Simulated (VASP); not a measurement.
# KVF3 (Pm-3m) in VASP: a series of runs

KVF3 is run at these levels: r2SCAN+U; tasks: single point.

Program: VASP 6.6.1. These are calculated values, not measurements. Logs are shortened: lines on timing, memory, paths and dates and some standing lists are left out, and cuts for length are marked.

### Step 1. The cell of the first run

The structure is cubic, space group Pm-3m (No. 221). The conventional cell has a = 4.131 Å, b = 4.131 Å, c = 4.131 Å, α = 90.00°, β = 90.00°, γ = 90.00°. K (site symmetry m-3m) has 12 F at 2.92 Å and 8 V at 3.58 Å within 3.8 Å. Within 2.7 Å of V (site symmetry m-3m) lie 6 F at 2.07 Å. F (site symmetry 4/mmm) has 2 V at 2.07 Å within 2.7 Å.

### Step 2. Single point, r2SCAN+U, collinear spin, ferromagnetic start

POSCAR reads:

```
KVF3
1.0
    4.1310003900      0.0000000000      0.0000000000
    0.0000000000      4.1310003900      0.0000000000
    0.0000000000      0.0000000000      4.1310003900
K V F
1 1 3
Direct
    0.0000000000      0.0000000000      0.0000000000
    0.5000000000      0.5000000000      0.5000000000
    0.5000000000      0.5000000000      0.0000000000
    0.0000000000      0.5000000000      0.5000000000
    0.5000000000      0.0000000000      0.5000000000
```

INCAR.step1 reads:

```
ALGO     = Normal         # electronic algorithm
EDIFF    = 1E-4           # SCF threshold, eV
ENCUT    = 520            # plane-wave cutoff, eV
GGA      = PE             # functional
ISMEAR   = 0              # smearing method
ISPIN    = 2              # spin polarisation
LASPH    = T              # aspherical terms in the spheres
LCHARG   = F              # write CHGCAR
LDAU     = T              # DFT+U
LDAUJ    = 0 0 0        
LDAUL    = -1 2 -1        # shell
LDAUTYPE = 2            
LDAUU    = 0 2.5 0        # U, eV
LMAXMIX  = 4              # l up to which the mixer works
LREAL    = F              # projectors in reciprocal space
LWAVE    = T              # write WAVECAR
MAGMOM   = 0 3 0 0 0      # initial moments
NBANDS   = 34             # bands
NELM     = 150            # most SCF steps
PREC     = Accurate       # precision mode
SIGMA    = 0.05           # smearing width, eV
```

INCAR.step2 reads:

```
ALGO     = Normal         # electronic algorithm
EDIFF    = 1E-6           # SCF threshold, eV
ENCUT    = 520            # plane-wave cutoff, eV
ISIF     = 2              # what is computed and relaxed
ISMEAR   = 0              # smearing method
ISPIN    = 2              # spin polarisation
ISTART   = 1            
LASPH    = T              # aspherical terms in the spheres
LCHARG   = T              # write CHGCAR
LDAU     = T              # DFT+U
LDAUJ    = 0 0 0        
LDAUL    = -1 2 -1        # shell
LDAUPRINT= 1            
LDAUTYPE = 2            
LDAUU    = 0 2.5 0        # U, eV
LELF     = T              # ELF
LMAXMIX  = 4              # l up to which the mixer works
LMIXTAU  = T            
LORBIT   = 11             # projections on sites
LREAL    = F              # projectors in reciprocal space
LVHAR    = T            
LWAVE    = F              # write WAVECAR
MAGMOM   = 0 3 0 0 0      # initial moments
METAGGA  = R2SCAN         # meta-GGA
NBANDS   = 34             # bands
NELM     = 150            # most SCF steps
PREC     = Accurate       # precision mode
SIGMA    = 0.05           # smearing width, eV
```

KPOINTS reads:

```
k-points
0
Gamma
  5 5 5
```

Potentials or basis: VASP PAW PBE potentials, release 64 (K_sv, V_sv, F).

Launch:

```sh
$ cat potpaw_PBE.64/K_sv/POTCAR potpaw_PBE.64/V_sv/POTCAR potpaw_PBE.64/F/POTCAR > POTCAR
$ cp INCAR.step1 INCAR
$ mpirun -np 1 vasp_std > vasp.out
$ cp INCAR.step2 INCAR
$ mpirun -np 1 vasp_std > vasp.out
```

OUTCAR:

```text
EDIFF = 1E-6
   ENCUT = 520
   ISIF = 2
   ISMEAR = 0
   ISPIN = 2
   ISTART = 1
   LASPH = T
   LORBIT = 11
   LREAL = F
   METAGGA = R2SCAN
   NELM = 150
   PREC = Accurate

 ion  position               nearest neighbor table
   1  0.000  0.000  0.000-
   2  0.500  0.500  0.500-   3 2.07   4 2.07   5 2.07   3 2.07   5 2.07   4 2.07
   3  0.500  0.500  0.000-   2 2.07   2 2.07
   4  0.000  0.500  0.500-   2 2.07   2 2.07
   5  0.500  0.000  0.500-   2 2.07   2 2.07

  LATTYP: Found a simple cubic cell.
 ALAT       =     4.1310003900

  Lattice vectors:

 A1 = (   4.1310003900,   0.0000000000,   0.0000000000)
 A2 = (   0.0000000000,   4.1310003900,   0.0000000000)
 A3 = (   0.0000000000,   0.0000000000,   4.1310003900)

Analysis of symmetry for initial positions (statically):
=====================================================================
 Subroutine PRICEL returns:
 Original cell was already a primitive cell.

 Routine SETGRP: Setting up the symmetry group for a
 simple cubic supercell.

 Subroutine GETGRP returns: Found 48 space group operations
 (whereof 48 operations were pure point group operations)
 out of a pool of 48 trial point group operations.

The static configuration has the point symmetry O_h .

Analysis of symmetry for dynamics (positions and initial velocities):
=====================================================================
 Subroutine PRICEL returns:
 Original cell was already a primitive cell.

 Routine SETGRP: Setting up the symmetry group for a
 simple cubic supercell.

 Subroutine GETGRP returns: Found 48 space group operations
 (whereof 48 operations were pure point group operations)
 out of a pool of 48 trial point group operations.

The dynamic configuration has the point symmetry O_h .

Analysis of structural, dynamic, and magnetic symmetry:
=====================================================================
 Subroutine PRICEL returns:
 Original cell was already a primitive cell.

 Routine SETGRP: Setting up the symmetry group for a
 simple cubic supercell.

 Subroutine GETGRP returns: Found 48 space group operations
 (whereof 48 operations were pure point group operations)
 out of a pool of 48 trial point group operations.

The overall configuration has the point symmetry O_h .

 Subroutine INISYM returns: Found 48 space group operations
 (whereof 48 operations are pure point group operations),
 and found     1 'primitive' translations

----------------------------------------------------------------------------------------

                                     Primitive cell

  volume of cell :      70.4962

  direct lattice vectors                    reciprocal lattice vectors
     4.131000390  0.000000000  0.000000000     0.242072115  0.000000000  0.000000000
     0.000000000  4.131000390  0.000000000     0.000000000  0.242072115  0.000000000
     0.000000000  0.000000000  4.131000390     0.000000000  0.000000000  0.242072115

  length of vectors
     4.131000390  4.131000390  4.131000390     0.242072115  0.242072115  0.242072115

  position of ions in fractional coordinates (direct lattice)
     0.000000000  0.000000000  0.000000000
     0.500000000  0.500000000  0.500000000
     0.500000000  0.500000000  0.000000000
     0.000000000  0.500000000  0.500000000
     0.500000000  0.000000000  0.500000000

  ion indices of the primitive-cell ions
   primitive index   ion index
                 1           1
                 2           2
                 3           3
                 4           4
                 5           5

----------------------------------------------------------------------------------------

 KPOINTS: k-points

Automatic generation of k-mesh.
[... 62 lines left out ...]
   NELECT =      43.0000    total number of electrons
   NUPDOWN=      -1.0000    fix difference up-down
   EMIN   =  10.00;   EMAX   =-10.00  energy-range for DOS
   EFERMI =   0.00;   METHOD = LEGACY
   ISMEAR =     0;   SIGMA  =   0.05  broadening in eV -4-tet -1-fermi 0-gaus
   EFERMI_NEDOS =   21; number of points for ismear=-14 and -15
   IALGO  =     38    algorithm
   IMIX   =      4    mixing-type and parameters
     AMIX     =   0.40;   BMIX     =  1.00
     AMIX_MAG =   1.60;   BMIX_MAG =  1.00
  volume/ion in A,a.u.               =      14.10        95.15
  Fermi-wavevector in a.u.,A,eV,Ry     =   1.388382  2.623662 26.226665  1.927606
  Thomas-Fermi vector in A             =   2.512514
   LORBIT       =     11    0 simple, 1 ext, 2 COOP (PROOUT), +10 PAW based schemes
 LDA+U is selected, type is set to LDAUTYPE =  2
   angular momentum for each species LDAUL =    -1    2   -1
   U (eV)           for each species LDAUU =   0.0  2.5  0.0
   J (eV)           for each species LDAUJ =   0.0  0.0  0.0
   METAGGA = R2SCAN    functional components
   LHFCALC =     F    Hartree Fock is set to
   AEXX    =    0.0000 exact exchange contribution
   IVDW    =     0    specifies the selected vdW correction
[... 34 lines left out ...]
  o =  0.0172  v =  0.0000  0.0000  0.0000  0.0000  0.0000  0.0000  0.0042 -0.0000 -1.0000 -0.0000      0.0000  0.0000  0.0000  0.0000  0.0000  0.0000  0.0000  0.0000  0.0000  0.0000
  o =  0.0785  v =  0.0000  0.0000  0.0000  0.0000  0.0000  0.0000 -0.0000 -1.0000  0.0000  0.0099      0.0000  0.0000  0.0000  0.0000  0.0000  0.0000  0.0000  0.0000  0.0000  0.0000
  o =  0.0785  v =  0.0000  0.0000  0.0000  0.0000  0.0000  0.0000  0.0000 -0.0099  0.0000 -1.0000      0.0000  0.0000  0.0000  0.0000  0.0000  0.0000  0.0000  0.0000  0.0000  0.0000
  o =  0.0883  v =  0.0000 -0.0000 -1.0000  0.0000 -0.0015  0.0000  0.0000  0.0000  0.0000  0.0000      0.0000  0.0000  0.0000  0.0000  0.0000  0.0000  0.0000  0.0000  0.0000  0.0000
  o =  0.0883  v =  0.0000  0.0000 -0.0015  0.0000  1.0000  0.0000  0.0000  0.0000  0.0000  0.0000      0.0000  0.0000  0.0000  0.0000  0.0000  0.0000  0.0000  0.0000  0.0000  0.0000
  o =  0.9195  v =  1.0000  0.0000  0.0000  0.0000  0.0000  0.0000  0.0000  0.0000  0.0000  0.0000      0.0000  0.0000  0.0000  0.0000  0.0000  0.0000  0.0000  0.0000  0.0000  0.0000
  o =  0.9195  v =  0.0000  0.3499 -0.0000 -0.9368 -0.0000  0.0000  0.0000  0.0000  0.0000  0.0000      0.0000  0.0000  0.0000  0.0000  0.0000  0.0000  0.0000  0.0000  0.0000  0.0000
  o =  0.9195  v =  0.0000  0.9368  0.0000  0.3499 -0.0000  0.0000  0.0000  0.0000  0.0000  0.0000      0.0000  0.0000  0.0000  0.0000  0.0000  0.0000  0.0000  0.0000  0.0000  0.0000

 number of electron      43.0000019 magnetization       2.9999995

 Free energy of the ion-electron system (eV)
  ---------------------------------------------------
  ext. energy  EPLUGINS =         0.00000000
  ---------------------------------------------------
  free energy    TOTEN  =       -44.07729837 eV

  energy without entropy =      -44.07729837  energy(sigma->0) =      -44.07729837

 E-fermi :   3.6765     XC(G=0): -10.2407

 val. band max:        3.2129368774   @ k =   0.4000   0.4000   0.4000
 cond. band min:       5.8404455692   @ k =   0.0000   0.0000   0.0000
 fundamental gap:      2.6275086918
 Fermi energy:         3.6765310828

 spin component 1

 k-point     1 :       0.0000    0.0000    0.0000
  band No.  band energies     occupation
      1     -63.0414      1.00000
      2     -35.9638      1.00000
      3     -35.9636      1.00000
      4     -35.9634      1.00000
      5     -28.6367      1.00000
      6     -22.8405      1.00000
[... 349 lines left out ...]
     32      13.7182      0.00000
     33      14.1730      0.00000
 Fermi energy:         3.6765310828

 spin component 2

 k-point     1 :       0.0000    0.0000    0.0000
  band No.  band energies     occupation
      1     -59.8636      1.00000
      2     -32.7204      1.00000
      3     -32.7203      1.00000
      4     -32.7203      1.00000
      5     -28.6363      1.00000
      6     -22.7757      1.00000
[... 349 lines left out ...]
     32      13.9863      0.00000
     33      14.5186      0.00000
 [bands above 33 left out]

------------------------ aborting loop because EDIFF is reached ----------------------------------------

  FORCE on cell =-STRESS in cart. coord.  units (eV):
  Direction    XX          YY          ZZ          XY          YZ          ZX
  --------------------------------------------------------------------------------------
  -------------------------------------------------------------------------------------
  Total        0.8355121      0.8355121      0.8355121     -0.0000000      0.0000000     -0.0000000
  in kB       18.9888038     18.9888038     18.9888038     -0.0000000      0.0000000     -0.0000000
  external PRESSURE =      18.9888038 kB  Pullay stress =       0.0000000 kB

 VOLUME and BASIS-vectors are now :
 -----------------------------------------------------------------------------
  energy-cutoff  :      520.00
  volume of cell :       70.50
      direct lattice vectors                 reciprocal lattice vectors
     4.131000390  0.000000000  0.000000000     0.242072115  0.000000000  0.000000000
     0.000000000  4.131000390  0.000000000     0.000000000  0.242072115  0.000000000
     0.000000000  0.000000000  4.131000390     0.000000000  0.000000000  0.242072115

 POSITION                                       TOTAL-FORCE (eV/Angst)
 -----------------------------------------------------------------------------------
      0.00000      0.00000      0.00000         0.000000      0.000000      0.000000
      2.06550      2.06550      2.06550         0.000000      0.000000      0.000000
      2.06550      2.06550      0.00000         0.000000      0.000000      0.000000
      0.00000      2.06550      2.06550         0.000000      0.000000      0.000000
      2.06550      0.00000      2.06550         0.000000      0.000000      0.000000
 -----------------------------------------------------------------------------------
    total drift:                                0.000000     -0.000000     -0.000000

  FREE ENERGIE OF THE ION-ELECTRON SYSTEM (eV)
  ---------------------------------------------------
  free  energy   TOTEN  =       -44.0772983652 eV

  energy  without entropy=      -44.0772983652  energy(sigma->0) =      -44.07729837

 total charge

# of ion       s       p       d       tot
------------------------------------------
    1        1.955   5.678   0.019   7.651
    2        2.124   6.116   3.121  11.362
    3        1.734   4.417   0.000   6.151
    4        1.734   4.417   0.000   6.151
    5        1.734   4.417   0.000   6.151
--------------------------------------------------
tot          9.281  25.046   3.140  37.468

 magnetization (x)

# of ion       s       p       d       tot
------------------------------------------
    1       -0.000  -0.000   0.001   0.001
    2        0.013   0.012   2.716   2.742
    3        0.000   0.020   0.000   0.020
    4        0.000   0.020   0.000   0.020
    5        0.000   0.020   0.000   0.020
--------------------------------------------------
tot          0.014   0.071   2.717   2.802
```

Run time: 4.1 min. Hardware: 1 thread of Oxide Virtual Turin-like, shared host; peak memory 0.2 GiB.

Results:

```yaml
Free_energy: -44.0773 eV
Pressure: 1.9 GPa
Band_gap_on_the_k_mesh: 2.63 eV (least direct gap 3.70 eV)
Net_moment: 3.00 μB per cell
Site_moments: K +0.00; V +2.74; F +0.02 μB
Valence_electrons_inside_the_program's_atomic_spheres: K 7.65; V 11.36; F 6.15
```

Eigenvalues of the final occupation matrices:
| site | spin | trace | eigenvalues |
| --- | --- | --- | --- |
| site 2 d | 1 | 2.94 | 0.09 0.09 0.92 0.92 0.92 |
| site 2 d | 2 | 0.21 | 0.02 0.02 0.02 0.08 0.08 |

Caveat: the PAW data sets were made with another functional, which shifts forces and pressure a little; an odd mesh through Γ misses points on the zone boundary, where band edges can lie.

### Step 3. Single point, r2SCAN+U, collinear spin, ferromagnetic start

POSCAR is that of step 2.

INCAR.step1 reads:

```
SYSTEM = KVF3
PREC     = Accurate       ! precision mode
ENCUT    = 520            ! plane-wave cutoff, eV
ISMEAR   = 0              ! smearing method
SIGMA    = 0.05           ! smearing width, eV
LREAL    = .FALSE.        ! projectors in reciprocal space
LASPH    = .TRUE.         ! aspherical terms in the spheres
NELM     = 150            ! most SCF steps
ISPIN    = 2              ! spin polarisation
MAGMOM   = 0 2.54 0.05 0.03 0.05 ! initial moments
LMAXMIX  = 4              ! l up to which the mixer works
LDAU     = .TRUE.         ! DFT+U
LDAUTYPE = 2            
LDAUL    = -1 2 -1        ! shell
LDAUU    = 0 2.5 0        ! U, eV
LDAUJ    = 0 0 0        
NBANDS   = 34             ! bands
GGA      = PE             ! functional
ALGO     = Normal         ! electronic algorithm
EDIFF    = 1E-4           ! SCF threshold, eV
LWAVE    = .TRUE.         ! write WAVECAR
LCHARG   = .FALSE.        ! write CHGCAR
```

INCAR.step2 reads:

```
SYSTEM = KVF3
PREC     = Accurate       ! precision mode
ENCUT    = 520            ! plane-wave cutoff, eV
EDIFF    = 1E-6           ! SCF threshold, eV
ISMEAR   = 0              ! smearing method
SIGMA    = 0.05           ! smearing width, eV
LREAL    = .FALSE.        ! projectors in reciprocal space
LASPH    = .TRUE.         ! aspherical terms in the spheres
NELM     = 150            ! most SCF steps
ALGO     = Normal         ! electronic algorithm
ISIF     = 2              ! what is computed and relaxed
LWAVE    = .FALSE.        ! write WAVECAR
LCHARG   = .FALSE.        ! write CHGCAR
ISPIN    = 2              ! spin polarisation
MAGMOM   = 0 2.54 0.05 0.03 0.05 ! initial moments
LORBIT   = 11             ! projections on sites
LMAXMIX  = 4              ! l up to which the mixer works
LDAU     = .TRUE.         ! DFT+U
LDAUTYPE = 2            
LDAUL    = -1 2 -1        ! shell
LDAUU    = 0 2.5 0        ! U, eV
LDAUJ    = 0 0 0        
LDAUPRINT= 1            
METAGGA  = R2SCAN         ! meta-GGA
LMIXTAU  = .TRUE.       
NBANDS   = 34             ! bands
ISTART   = 1
```

KPOINTS reads:

```
regular mesh
0
G
  5 5 5
  0 0 0
```

Potentials or basis: VASP PAW PBE potentials, release 64 (K_sv, V_sv, F).

Launch:

```sh
$ cat potpaw_PBE.64/K_sv/POTCAR potpaw_PBE.64/V_sv/POTCAR potpaw_PBE.64/F/POTCAR > POTCAR
$ cp INCAR.step1 INCAR
$ mpirun -np 1 vasp_std > vasp.out
$ cp INCAR.step2 INCAR
$ mpirun -np 1 vasp_std > vasp.out
```

Wall time 5.7 min (1 thread of Oxide Virtual Turin-like, shared host); peak memory 0.22 GiB.

Results (log left out):

| Quantity | Value |
| --- | --- |
| Free energy | -44.0773 eV |
| Pressure | 1.9 GPa |
| Band gap on the k mesh | 2.63 eV (least direct gap 3.70 eV) |
| Net moment | 3.00 μB per cell |
| Site moments | K +0.00; V +2.74; F +0.02 μB |
| Valence electrons inside the program's atomic spheres | K 7.65; V 11.36; F 6.15 |

Levels at points of the mesh, in eV from the valence-band top:
Spin up:
```tsv
k point	band 20	band 21	band 22	band 23	band 24	band 25	band 26	band 27
(0.00, 0.00, 0.00)	-5.45	-1.08	-1.08	-1.07	2.63	3.96	3.96	5.75
```
Spin down:
```
           k point  band 17  band 18  band 19  band 20  band 21  band 22  band 23  band 24
(0.00, 0.00, 0.00)    -5.59    -5.40    -5.40    -5.40     3.05     4.82     4.82     4.82
```

Eigenvalues of the final occupation matrices:
```csv
site,spin,trace,eigenvalues
site 2 d,1,2.94,0.09 0.09 0.92 0.92 0.92
site 2 d,2,0.21,0.02 0.02 0.02 0.08 0.08
```

Caveat: the PAW data sets were made with another functional, which shifts forces and pressure a little; an odd mesh through Γ misses points on the zone boundary, where band edges can lie.

### Step 4. Single point, r2SCAN+U, collinear spin, ferromagnetic start

POSCAR is that of step 3.

INCAR.step1 reads:

```
SYSTEM = KVF3
ALGO = Normal
EDIFF = 1E-4
ENCUT = 520
GGA = PE
ISMEAR = 0
ISPIN = 2
LASPH = .True.
LCHARG = .False.
LDAU = .True.
LDAUJ = 0 0 0
LDAUL = -1 2 -1
LDAUTYPE = 2
LDAUU = 0 2.5 0
LMAXMIX = 4
LREAL = .False.
LWAVE = .True.
MAGMOM = 0 0.84 0.05 -0.01 -0.01
NBANDS = 34
NELM = 150
PREC = Accurate
SIGMA = 0.05
```

INCAR.step2 reads:

```
SYSTEM = KVF3
ALGO = Normal
EDIFF = 1E-6
ENCUT = 520
ISIF = 2
ISMEAR = 0
ISPIN = 2
ISTART = 1
LASPH = .True.
LCHARG = .True.
LDAU = .True.
LDAUJ = 0 0 0
LDAUL = -1 2 -1
LDAUPRINT = 1
LDAUTYPE = 2
LDAUU = 0 2.5 0
LELF = .True.
LMAXMIX = 4
LMIXTAU = .True.
LORBIT = 11
LREAL = .False.
LVHAR = .True.
LWAVE = .False.
MAGMOM = 0 0.84 0.05 -0.01 -0.01
METAGGA = R2SCAN
NBANDS = 34
NELM = 150
PREC = Accurate
SIGMA = 0.05
```

KPOINTS reads:

```
k-points
0
Gamma
  5 5 5
  0 0 0
```

Launch:

```sh
$ cat potpaw_PBE.64/K_sv/POTCAR potpaw_PBE.64/V_sv/POTCAR potpaw_PBE.64/F/POTCAR > POTCAR
$ cp INCAR.step1 INCAR
$ mpirun -np 1 vasp_std > vasp.out
$ cp INCAR.step2 INCAR
$ mpirun -np 1 vasp_std > vasp.out
```

Run time: 5.6 min. Hardware: 1 thread of Oxide Virtual Turin-like, shared host; peak memory 0.22 GiB.

The run converged. Its results:

```
Free energy                                           : -44.0773 eV
Pressure                                              : 1.9 GPa
Band gap on the k mesh                                : 2.63 eV (least direct gap 3.70 eV)
Net moment                                            : 3.00 μB per cell
Site moments                                          : K +0.00; V +2.74; F +0.02 μB
Valence electrons inside the program's atomic spheres : K 7.65; V 11.36; F 6.15
```

Levels at points of the mesh, in eV from the valence-band top:
Spin up:
```tsv
k point	band 19	band 20	band 21	band 22	band 23	band 24	band 25	band 26	band 27	band 28
(0.00, 0.00, 0.00)	-5.45	-5.45	-1.08	-1.08	-1.07	2.63	3.96	3.96	5.75	5.75
```
Spin down:
```tsv
k point	band 16	band 17	band 18	band 19	band 20	band 21	band 22	band 23	band 24	band 25
(0.00, 0.00, 0.00)	-5.59	-5.59	-5.40	-5.40	-5.40	3.05	4.82	4.82	4.82	5.06
```

Eigenvalues of the final occupation matrices:
| site | spin | trace | eigenvalues |
| --- | --- | --- | --- |
| site 2 d | 1 | 2.94 | 0.09 0.09 0.92 0.92 0.92 |
| site 2 d | 2 | 0.21 | 0.02 0.02 0.02 0.08 0.08 |

Caveat: the PAW data sets were made with another functional, which shifts forces and pressure a little; an odd mesh through Γ misses points on the zone boundary, where band edges can lie.
